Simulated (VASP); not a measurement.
# What goes wrong when the modes of BPO4 are computed with a bad input, part 3 of 3

Some phonon runs on BPO4 get a fault in the input on purpose. Which of them show, and how? The starting structure is a measured crystal structure from the Crystallography Open Database.

VASP 6.6.1.

Results so far: reference A (3) 1117.4 cm⁻¹; finite displacements, else as the reference A (3) 1117.6 cm⁻¹.

The database entry behind the starting cell is an old determination (1934), so it need not match the best structure at ambient conditions.

**4. Modes with perturbation theory asked for with a meta-GGA**

Level of this step: the functional as typed; plane waves and PAW (P, O, B) (VASP).

A slip made on purpose: perturbation theory asked for with a meta-GGA. Against step 2 the input has METAGGA = R2SCAN, LASPH = .TRUE. and no GGA (also changed: NELM).

Input file INCAR:

```
SYSTEM = BPO4
PREC = Accurate
ENCUT = 520
EDIFF = 1E-08
NELM = 60
ISMEAR = 0
SIGMA = 0.03
LREAL = .FALSE.
ALGO = Normal
NBANDS = 22
LORBIT = 11
LWAVE = .FALSE.
LCHARG = .FALSE.
KPAR = 4
IBRION = 8
LEPSILON = .TRUE.
ISIF = 2
METAGGA = R2SCAN
LASPH = .TRUE.
```

Input file POSCAR:

```
BPO4
1.0
   -2.1583915058      2.1583915054      3.3139710465
    2.1583915058     -2.1583915054      3.3139710465
    2.1583915054      2.1583915058     -3.3139710465
P O B
1 4 1
Direct
    0.0000000000      0.0000000000      0.0000000000
    0.0132961121      0.6138199465      0.8809516569
    0.8676555448      0.9867038879      0.6005238344
    0.7328682896      0.1323444552      0.1190483431
    0.3861800535      0.2671317104      0.3994761656
    0.7500000000      0.2500000000      0.5000000000
```

Input file KPOINTS:

```
Automatic mesh
0
Gamma
8 8 8
0 0 0
```

The projector-augmented-wave data sets are P, O and B (LDA family, release 64).

Launch:

```console
$ mpirun -np 4 vasp_std
```

Output:

```text
[banner, memory and clock lines left out]
running    4 mpi-ranks, on    1 nodes
[...]
|                                                                             |
|               ----> ADVICE to this user running VASP <----                  |
|                                                                             |
|     You enforced a specific xc type in the INCAR file but a different       |
|     [... a line on the potential file left out ...]
|     I HOPE YOU KNOW WHAT YOU ARE DOING!                                     |
|                                                                             |

 LDA part: xc-table for (None), standard interpolation
 POSCAR, INCAR and KPOINTS ok, starting setup
[...]
entering main loop
       N       E                     dE             d eps       ncg     rms          rms(c)
DAV:   1     0.691111310914E+02    0.69111E+02   -0.18063E+04  3440   0.139E+03
DAV:   2    -0.156522275285E+03   -0.22563E+03   -0.21769E+03  4622   0.324E+02
[...]
1 F= -.15076866E+03 E0= -.15076866E+03  d E =-.118158E-10
|                                                                             |
|     EEEEEEE  RRRRRR   RRRRRR   OOOOOOO  RRRRRR      ###     ###     ###     |
|     E        R     R  R     R  O     O  R     R     ###     ###     ###     |
|     E        R     R  R     R  O     O  R     R     ###     ###     ###     |
|     EEEEE    RRRRRR   RRRRRR   O     O  RRRRRR       #       #       #      |
|     E        R   R    R   R    O     O  R   R                               |
|     E        R    R   R    R   O     O  R    R      ###     ###     ###     |
|     EEEEEEE  R     R  R     R  OOOOOOO  R     R     ###     ###     ###     |
|                                                                             |
|     You have switched on METAGGA and linear-response routines. This         |
|     combination is currently not supported. If you have selected            |
|     LEPSILON=.TRUE., you can try using LCALCEPS=.TRUE. instead. In all      |
|     other cases, VASP will stop. SOOO sorry...                              |
|                                                                             |
|       ---->  I REFUSE TO CONTINUE WITH THIS SICK JOB ... BYE!!! <----       |
|                                                                             |

1
1
1
1
```

It took 82 s on 4 MPI ranks of Intel Xeon Platinum 8488C (Sapphire Rapids), shared host.

VASP stopped with this message: “You have switched on METAGGA and linear-response routines. This combination is currently not supported. If you have selected LEPSILON=.TRUE., you can try using LCALCEPS=.TRUE. instead”.

**5. Modes with a cutoff far too low**

A slip made on purpose: a cutoff far too low. Against step 2 the input has ENCUT = 220 (also changed: NELM).

Input file INCAR:

```
SYSTEM = BPO4
PREC = Accurate
ENCUT = 220
EDIFF = 1E-08
NELM = 60
ISMEAR = 0
SIGMA = 0.03
LREAL = .FALSE.
ALGO = Normal
GGA = CA
NBANDS = 22
LORBIT = 11
LWAVE = .FALSE.
LCHARG = .FALSE.
KPAR = 4
IBRION = 8
LEPSILON = .TRUE.
ISIF = 2
```

POSCAR is that of step 4.

KPOINTS is that of step 4.

Launch:

```console
$ mpirun -np 4 vasp_std
```

Output:

```text
[... set-up lines as in an earlier step ...]
 entering main loop
       N       E                     dE             d eps       ncg     rms          rms(c)
DAV:   1     0.820950424663E+02    0.82095E+02   -0.11073E+04  3702   0.700E+02
DAV:   2    -0.486475106129E+02   -0.13074E+03   -0.12761E+03  4482   0.220E+02
DAV:   3    -0.528493993870E+02   -0.42019E+01   -0.41907E+01  4356   0.411E+01
DAV:   4    -0.528823373860E+02   -0.32938E-01   -0.32928E-01  4104   0.380E+00
[...]
DAV:  13    -0.507061903724E+02    0.30224E-06   -0.19391E-06  4242   0.879E-03    0.112E-03
DAV:  14    -0.507061903911E+02   -0.18705E-07   -0.58484E-08  4152   0.176E-03    0.908E-04
DAV:  15    -0.507061903869E+02    0.41709E-08   -0.21392E-09  2772   0.314E-04
   1 F= -.50706190E+02 E0= -.50706190E+02  d E =-.133533E-18
 Linear response reoptimize wavefunctions to high precision
DAV:   1    -0.507061903842E+02    0.27349E-08   -0.20446E-09  2982   0.278E-04
DAV:   2    -0.507061903842E+02   -0.15461E-10   -0.16091E-10  2424   0.902E-05
 Linear response G [H, r] |phi>, progress :
  Direction:   1
[...]
RMM:  12    -0.399463366775E-01   -0.94478E-08    0.23425E-08 20577   0.113E-05    0.112E-06
 first order change of Fermi-energy   0.27291E+00
 force on displaced ion       6 direction 1 : -26.861  -0.002   0.000
 Born effective charge ion    6 direction 1 :   2.661  -0.538  -0.000
 Linear response progress:
  Degree of freedom:   7/  7
       N       E                     dE             d eps       ncg     rms          rms(c)
RMM:   1    -0.515187119973E-01   -0.51519E-01    0.77974E-02 18893   0.193E+00
RMM:   2    -0.399079228935E-01    0.11611E-01   -0.43600E-03 11557   0.466E-01    0.229E-01
RMM:   3    -0.395902856709E-01    0.31764E-03   -0.27623E-04 11487   0.981E-02    0.133E-01
RMM:   4    -0.396017260116E-01   -0.11440E-04   -0.29797E-04 11341   0.999E-02    0.156E-02
[...]
RMM:  12    -0.395779052976E-01   -0.14951E-07   -0.22794E-08 10821   0.887E-06    0.563E-07
RMM:  13    -0.395778940255E-01    0.11272E-07   -0.33698E-08  8721   0.707E-06    0.161E-07
RMM:  14    -0.395779125649E-01   -0.18539E-07   -0.28913E-08  7122   0.670E-06    0.401E-08
 first order change of Fermi-energy  -0.43505E+00
 force on displaced ion       6 direction 3 :  -0.000   0.000 -26.996
 Born effective charge ion    6 direction 3 :   0.000   0.000   2.798
 Born effective charges drift removed
 Linear response finished
```

Elapsed: 3.6 min, on 4 MPI ranks; peak memory 1.6 GiB.

From OUTCAR (step 5):

```text
  Total      -62.8910961    -62.8910961    -63.4204546     -0.0000001      0.0000000     -0.0000000
  in kB    -1631.6635025  -1631.6635025  -1645.3973197     -0.0000017      0.0000000     -0.0000000
  external PRESSURE =   -1636.2414415 kB  Pullay stress =       0.0000000 kB

 POSITION                                       TOTAL-FORCE (eV/Angst)
 -----------------------------------------------------------------------------------
      0.00000      0.00000      0.00000        -0.000000     -0.000000      0.000000
      3.19760      0.60527     -0.84120        -0.381718      0.683242     -0.207303
      1.55312      1.03921      4.15517        -0.683242     -0.381718      0.207303
     -1.03921      1.55312      2.47277         0.381718     -0.683242     -0.207303
      0.60527      1.11918      0.84120         0.683242      0.381718      0.207303
     -0.00000      2.15839      1.65699        -0.000000     -0.000000      0.000000
 -----------------------------------------------------------------------------------
    total drift:                                0.000008      0.000013      0.000017

 MACROSCOPIC STATIC DIELECTRIC TENSOR (including local field effects in DFT)
 ------------------------------------------------------
           2.607164     0.000001     0.000000
          -0.000001     2.607164    -0.000000
           0.000000    -0.000000     2.635614
 ------------------------------------------------------

 MACROSCOPIC STATIC DIELECTRIC TENSOR IONIC CONTRIBUTION
 ------------------------------------------------------
           2.322665    -0.000000    -0.000000
          -0.000000     2.322665     0.000000
           0.000000    -0.000000     2.634252
 ------------------------------------------------------

[... 1 part as in an earlier step ...]

[... 1 further part left out ...]
```

With a cutoff far too low the modes are at the top E (4) 1013.6, A (3) 1001.5 cm⁻¹, at the bottom A (1) 341.1, E (1) 128.9 cm⁻¹, with 7 more of the listed ones between; the largest shift is -115.9 cm⁻¹, in A (3), from the reference.

**6. Modes with a loose electronic threshold**

A slip made on purpose: a loose electronic threshold. Against step 2 the input has EDIFF = 1E-04, IBRION = 6, NFREE = 2, POTIM = 0.015 and no LEPSILON (also changed: NELM and NSW).

Input file INCAR:

```
SYSTEM = BPO4
PREC = Accurate
ENCUT = 520
EDIFF = 1E-04
NELM = 60
ISMEAR = 0
SIGMA = 0.03
LREAL = .FALSE.
ALGO = Normal
GGA = CA
NBANDS = 22
LORBIT = 11
LWAVE = .FALSE.
LCHARG = .FALSE.
KPAR = 4
IBRION = 6
NFREE = 2
POTIM = 0.015
NSW = 1
ISIF = 2
```

POSCAR is that of step 5.

KPOINTS is that of step 5.

Launch:

```console
$ mpirun -np 4 vasp_std
```

Output:

```text
[... set-up lines as in an earlier step ...]
 entering main loop
       N       E                     dE             d eps       ncg     rms          rms(c)
[... 9 cycles as in an earlier step ...]
DAV:  10    -0.507766279550E+02   -0.60428E-04   -0.25833E-04  3600   0.111E-01
   1 F= -.50776628E+02 E0= -.50776628E+02  d E =-.508870E-19
[... from here on, the cycles between the ionic steps are left out ...]
   2 F= -.50769823E+02 E0= -.50769823E+02  d E =-.128739E-12
   3 F= -.50769818E+02 E0= -.50769818E+02  d E =-.141151E-12
   4 F= -.50770103E+02 E0= -.50770103E+02  d E =-.694246E-27
   5 F= -.50770120E+02 E0= -.50770120E+02  d E =-.142716E-12
   6 F= -.50772431E+02 E0= -.50772431E+02  d E =-.291745E-16
   7 F= -.50772438E+02 E0= -.50772438E+02  d E =-.127620E-20
   8 F= -.50774694E+02 E0= -.50774694E+02  d E =-.198070E-20
   9 F= -.50774726E+02 E0= -.50774726E+02  d E =-.870277E-15
  10 F= -.50773815E+02 E0= -.50773815E+02  d E =-.568747E-16
  11 F= -.50773852E+02 E0= -.50773852E+02  d E =-.204015E-22
  12 F= -.50773379E+02 E0= -.50773379E+02  d E =-.231988E-14
  13 F= -.50773380E+02 E0= -.50773380E+02  d E =-.249918E-15
  14 F= -.50773373E+02 E0= -.50773373E+02  d E =-.161412E-12
  15 F= -.50773353E+02 E0= -.50773353E+02  d E =-.650703E-27
 Finite differences progress:
  Degree of freedom:   7/  7
  Displacement:        2/  2
  Total:              14/ 14
```

Elapsed: 5.2 min, on 4 MPI ranks; peak memory 2.3 GiB.

Parts of OUTCAR (step 6):

```text
  Total       -0.1982356      0.2163126      0.0024501     -0.1275807     -0.0000000      0.0000000
  in kB       -5.1430787      5.6120718      0.0635658     -3.3099883     -0.0000000      0.0000000
  external PRESSURE =       0.1775196 kB  Pullay stress =       0.0000000 kB

 POSITION                                       TOTAL-FORCE (eV/Angst)
 -----------------------------------------------------------------------------------
      0.00000      0.00000      0.00000         0.000000     -0.000000     -0.196981
      3.19760      0.60527     -0.84120        -0.044864     -0.031270     -0.060247
      1.55312      1.03921      4.15517        -0.033068      0.053111     -0.062091
     -1.03921      1.55312      2.47277         0.044864      0.031270     -0.060247
      0.60527      1.11918      0.84120         0.033068     -0.053111     -0.062091
     -0.00000      2.15839      1.64199         0.000000     -0.000000      0.441657
 -----------------------------------------------------------------------------------
    total drift:                                0.001068      0.001429     -0.001826

  FREE ENERGIE OF THE ION-ELECTRON SYSTEM (eV)
  ---------------------------------------------------
  free  energy   TOTEN  =       -50.7733534650 eV

  energy  without entropy=      -50.7733534650  energy(sigma->0) =      -50.77335346

[... 2 parts as in an earlier step ...]

[... 1 further part left out ...]
[key lines of the parts left out:]
E-fermi :   0.9316
```

With a loose electronic threshold the modes are at the top A (3) 1141.4, E (4) 1087.5 cm⁻¹, at the bottom A (1) 476.9, E (1) 275.3 cm⁻¹, with 7 more of the listed ones between; the largest shift is +44.3 cm⁻¹, in E (1), from finite displacements, else as the reference.

**7. Modes with a k mesh far too coarse**

A slip made on purpose: a k mesh far too coarse. Against step 2 the input has a 1×1×1 mesh (also changed: NELM and KPAR).

Input file INCAR:

```
SYSTEM = BPO4
PREC = Accurate
ENCUT = 520
EDIFF = 1E-08
NELM = 60
ISMEAR = 0
SIGMA = 0.03
LREAL = .FALSE.
ALGO = Normal
GGA = CA
NBANDS = 22
LORBIT = 11
LWAVE = .FALSE.
LCHARG = .FALSE.
IBRION = 8
LEPSILON = .TRUE.
ISIF = 2
```

POSCAR is that of step 6.

Input file KPOINTS:

```
Automatic mesh
0
Gamma
1 1 1
0 0 0
```

Launch:

```console
$ mpirun -np 4 vasp_std
```

Output:

```text
[banner, memory and clock lines left out]
running    4 mpi-ranks, on    1 nodes
[...]
LDA part: xc-table for (Slater(with rela. corr.)+CA(PZ))
 , standard interpolation
|                                                                             |
|           W    W    AA    RRRRR   N    N  II  N    N   GGGG   !!!           |
|           W    W   A  A   R    R  NN   N  II  NN   N  G    G  !!!           |
|           W    W  A    A  R    R  N N  N  II  N N  N  G       !!!           |
|           W WW W  AAAAAA  RRRRR   N  N N  II  N  N N  G  GGG   !            |
|           WW  WW  A    A  R   R   N   NN  II  N   NN  G    G                |
|           W    W  A    A  R    R  N    N  II  N    N   GGGG   !!!           |
|                                                                             |
|     The number of bands has been changed from the values supplied in        |
|     The orbitals not found in the WAVECAR file will be initialized with     |
|     random numbers, which is usually adequate. For correlated               |
[...]
RMM:  12    -0.398174135732E-01    0.19229E-08    0.63988E-10    77   0.545E-06    0.522E-07
 first order change of Fermi-energy  -0.32741E-06
 force on displaced ion       6 direction 1 : -26.995  -0.003   0.000
 Born effective charge ion    6 direction 1 :   2.667  -0.590   0.000
 Linear response progress:
  Degree of freedom:   7/  7
       N       E                     dE             d eps       ncg     rms          rms(c)
RMM:   1    -0.438344622575E-01   -0.43834E-01    0.14882E-01   134   0.180E+00
RMM:   2    -0.396363763008E-01    0.41981E-02   -0.29529E-03    79   0.388E-01    0.178E-01
RMM:   3    -0.392767709453E-01    0.35961E-03   -0.54671E-04    82   0.114E-01    0.978E-02
RMM:   4    -0.392055544171E-01    0.71217E-04   -0.30566E-04    81   0.812E-02    0.225E-02
[...]
RMM:  12    -0.391946804593E-01    0.17401E-07    0.34792E-09    70   0.345E-06    0.541E-07
RMM:  13    -0.391947005158E-01   -0.20056E-07    0.37592E-10    63   0.162E-06    0.233E-07
RMM:  14    -0.391947043099E-01   -0.37942E-08   -0.65349E-10    51   0.133E-06    0.586E-08
 first order change of Fermi-energy  -0.83394E-03
 force on displaced ion       6 direction 3 :  -0.000  -0.000 -28.107
 Born effective charge ion    6 direction 3 :   0.000   0.000   3.182
 Born effective charges drift removed
 Linear response finished
```

The job ended after 22 s (4 MPI ranks; peak memory 0.55 GiB; 77 s of CPU time).

Parts of OUTCAR (step 7):

```text
  Total       -0.1056195     -0.1056195     -2.2576442      0.0000000      0.0000000     -0.0000000
  in kB       -2.7402198     -2.7402198    -58.5729269      0.0000002      0.0000000     -0.0000000
  external PRESSURE =     -21.3511222 kB  Pullay stress =       0.0000000 kB

 POSITION                                       TOTAL-FORCE (eV/Angst)
 -----------------------------------------------------------------------------------
      0.00000      0.00000      0.00000        -0.000000      0.000000     -0.000000
      3.19760      0.60527     -0.84120         0.306762      1.798592      0.506127
      1.55312      1.03921      4.15517        -1.798592      0.306762     -0.506127
     -1.03921      1.55312      2.47277        -0.306762     -1.798592      0.506127
      0.60527      1.11918      0.84120         1.798592     -0.306762     -0.506127
     -0.00000      2.15839      1.65699         0.000000     -0.000000     -0.000000
 -----------------------------------------------------------------------------------
    total drift:                               -0.000001      0.000000     -0.000000

 MACROSCOPIC STATIC DIELECTRIC TENSOR (including local field effects in DFT)
 ------------------------------------------------------
           3.163401     0.000000     0.000000
          -0.000000     3.163401    -0.000000
           0.000000    -0.000000     3.480867
 ------------------------------------------------------

 MACROSCOPIC STATIC DIELECTRIC TENSOR IONIC CONTRIBUTION
 ------------------------------------------------------
           3.702563    -0.000000     0.000000
          -0.000000     3.702563    -0.000000
           0.000000    -0.000000     3.589185
 ------------------------------------------------------

[... 1 part as in an earlier step ...]

[... 1 further part left out ...]
```

With a k mesh far too coarse the modes are at the top A (3) 1095.6, B (4) 1075.6 cm⁻¹, at the bottom A (1) 322.8, E (1) 161.7 cm⁻¹, with 7 more of the listed ones between; the largest shift is -125.5 cm⁻¹, in A (1), from the reference.

**8. The runs compared**

```
                                          run            ended   A (3)   E (4)   B (4)  E (3)  B (1)  A (2)  A (1)  E (1)                method  core minutes
                                    reference        converged  1117.4  1072.7  1051.7  941.5  526.4  475.9  448.3  231.2   perturbation theory          48.5
  finite displacements, else as the reference        converged  1117.6  1072.8  1051.7  941.4  526.1  475.6  448.4  231.0  finite displacements          36.9
perturbation theory asked for with a meta-GGA  stopped by VASP       -       -       -      -      -      -      -      -   perturbation theory          5.47
                         a cutoff far too low        converged  1001.5  1013.6   994.1  907.0  440.7  388.0  341.1  128.9   perturbation theory          14.5
                 a loose electronic threshold        converged  1141.4  1087.5  1063.8  945.4  539.3  502.9  476.9  275.3  finite displacements          20.9
                      a k mesh far too coarse        converged  1095.6  1042.9  1075.6  920.7  537.3  542.9  322.8  161.7   perturbation theory          1.47
```

Modes are in cm⁻¹, degenerate ones as one, matched between runs by symmetry and order. A number in brackets counts the listed modes of one symmetry from the lowest. The symmetry labels come from an automatic analysis and can be wrong where levels nearly coincide. Between the highest four and the lowest four, 3 more are left out. Core minutes are wall time times ranks of the run shown, on a shared host.

**9. Summary of results**

| Quantity | Value |
| --- | --- |
| A (3), reference | 1117.4 cm⁻¹ |
| E (1), reference | 231.2 cm⁻¹ |
| A (3), finite displacements, else as the reference | 1117.6 cm⁻¹ |
| E (1), finite displacements, else as the reference | 231.0 cm⁻¹ |
| A (3), a cutoff far too low | 1001.5 cm⁻¹ |
| E (1), a cutoff far too low | 128.9 cm⁻¹ |
| A (3), a loose electronic threshold | 1141.4 cm⁻¹ |
| E (1), a loose electronic threshold | 275.3 cm⁻¹ |
| A (3), a k mesh far too coarse | 1095.6 cm⁻¹ |
| E (1), a k mesh far too coarse | 161.7 cm⁻¹ |
| run with perturbation theory asked for with a meta-GGA | stopped by VASP |

VASP stopped by itself in the run with perturbation theory asked for with a meta-GGA. Finished, but with signs in the output that stand out against the reference: a cutoff far too low, with modes off by up to -116 cm⁻¹, in A (3) (signs: a pressure of -163.6 GPa on the undisplaced cell and forces of up to 0.81 eV/Å on the undisplaced atoms); a loose electronic threshold, with modes off by up to +44 cm⁻¹, in E (1) (signs: a pressure of -0.1 GPa on the undisplaced cell and a translation at -10 cm⁻¹ instead of zero); a k mesh far too coarse, with modes off by up to -126 cm⁻¹, in A (1) (signs: a pressure of -2.1 GPa on the undisplaced cell and forces of up to 1.89 eV/Å on the undisplaced atoms). Runs with finite displacements are held against the sound run of that kind. The dielectric constants and Born charges in the logs aren't compared here; at a small gap they can be far off, and in a run without a gap they mean nothing. The frequencies are harmonic, and the splitting of polar modes by their long-range field is left out. Further runs on this material are not shown.

[Lines on the potential files, build, host, timing and source positions are cut from VASP's logs without a mark.]

[Logs are printed without paths, hosts, clocks, repeated set-up lines and the standing remarks that a program may print on its own settings, such as how far it seeks lower states.]

[Hosts, paths, dates, database ids (printed as entryN), source tags and the programs' standing remarks are cut or masked in the printed files.]
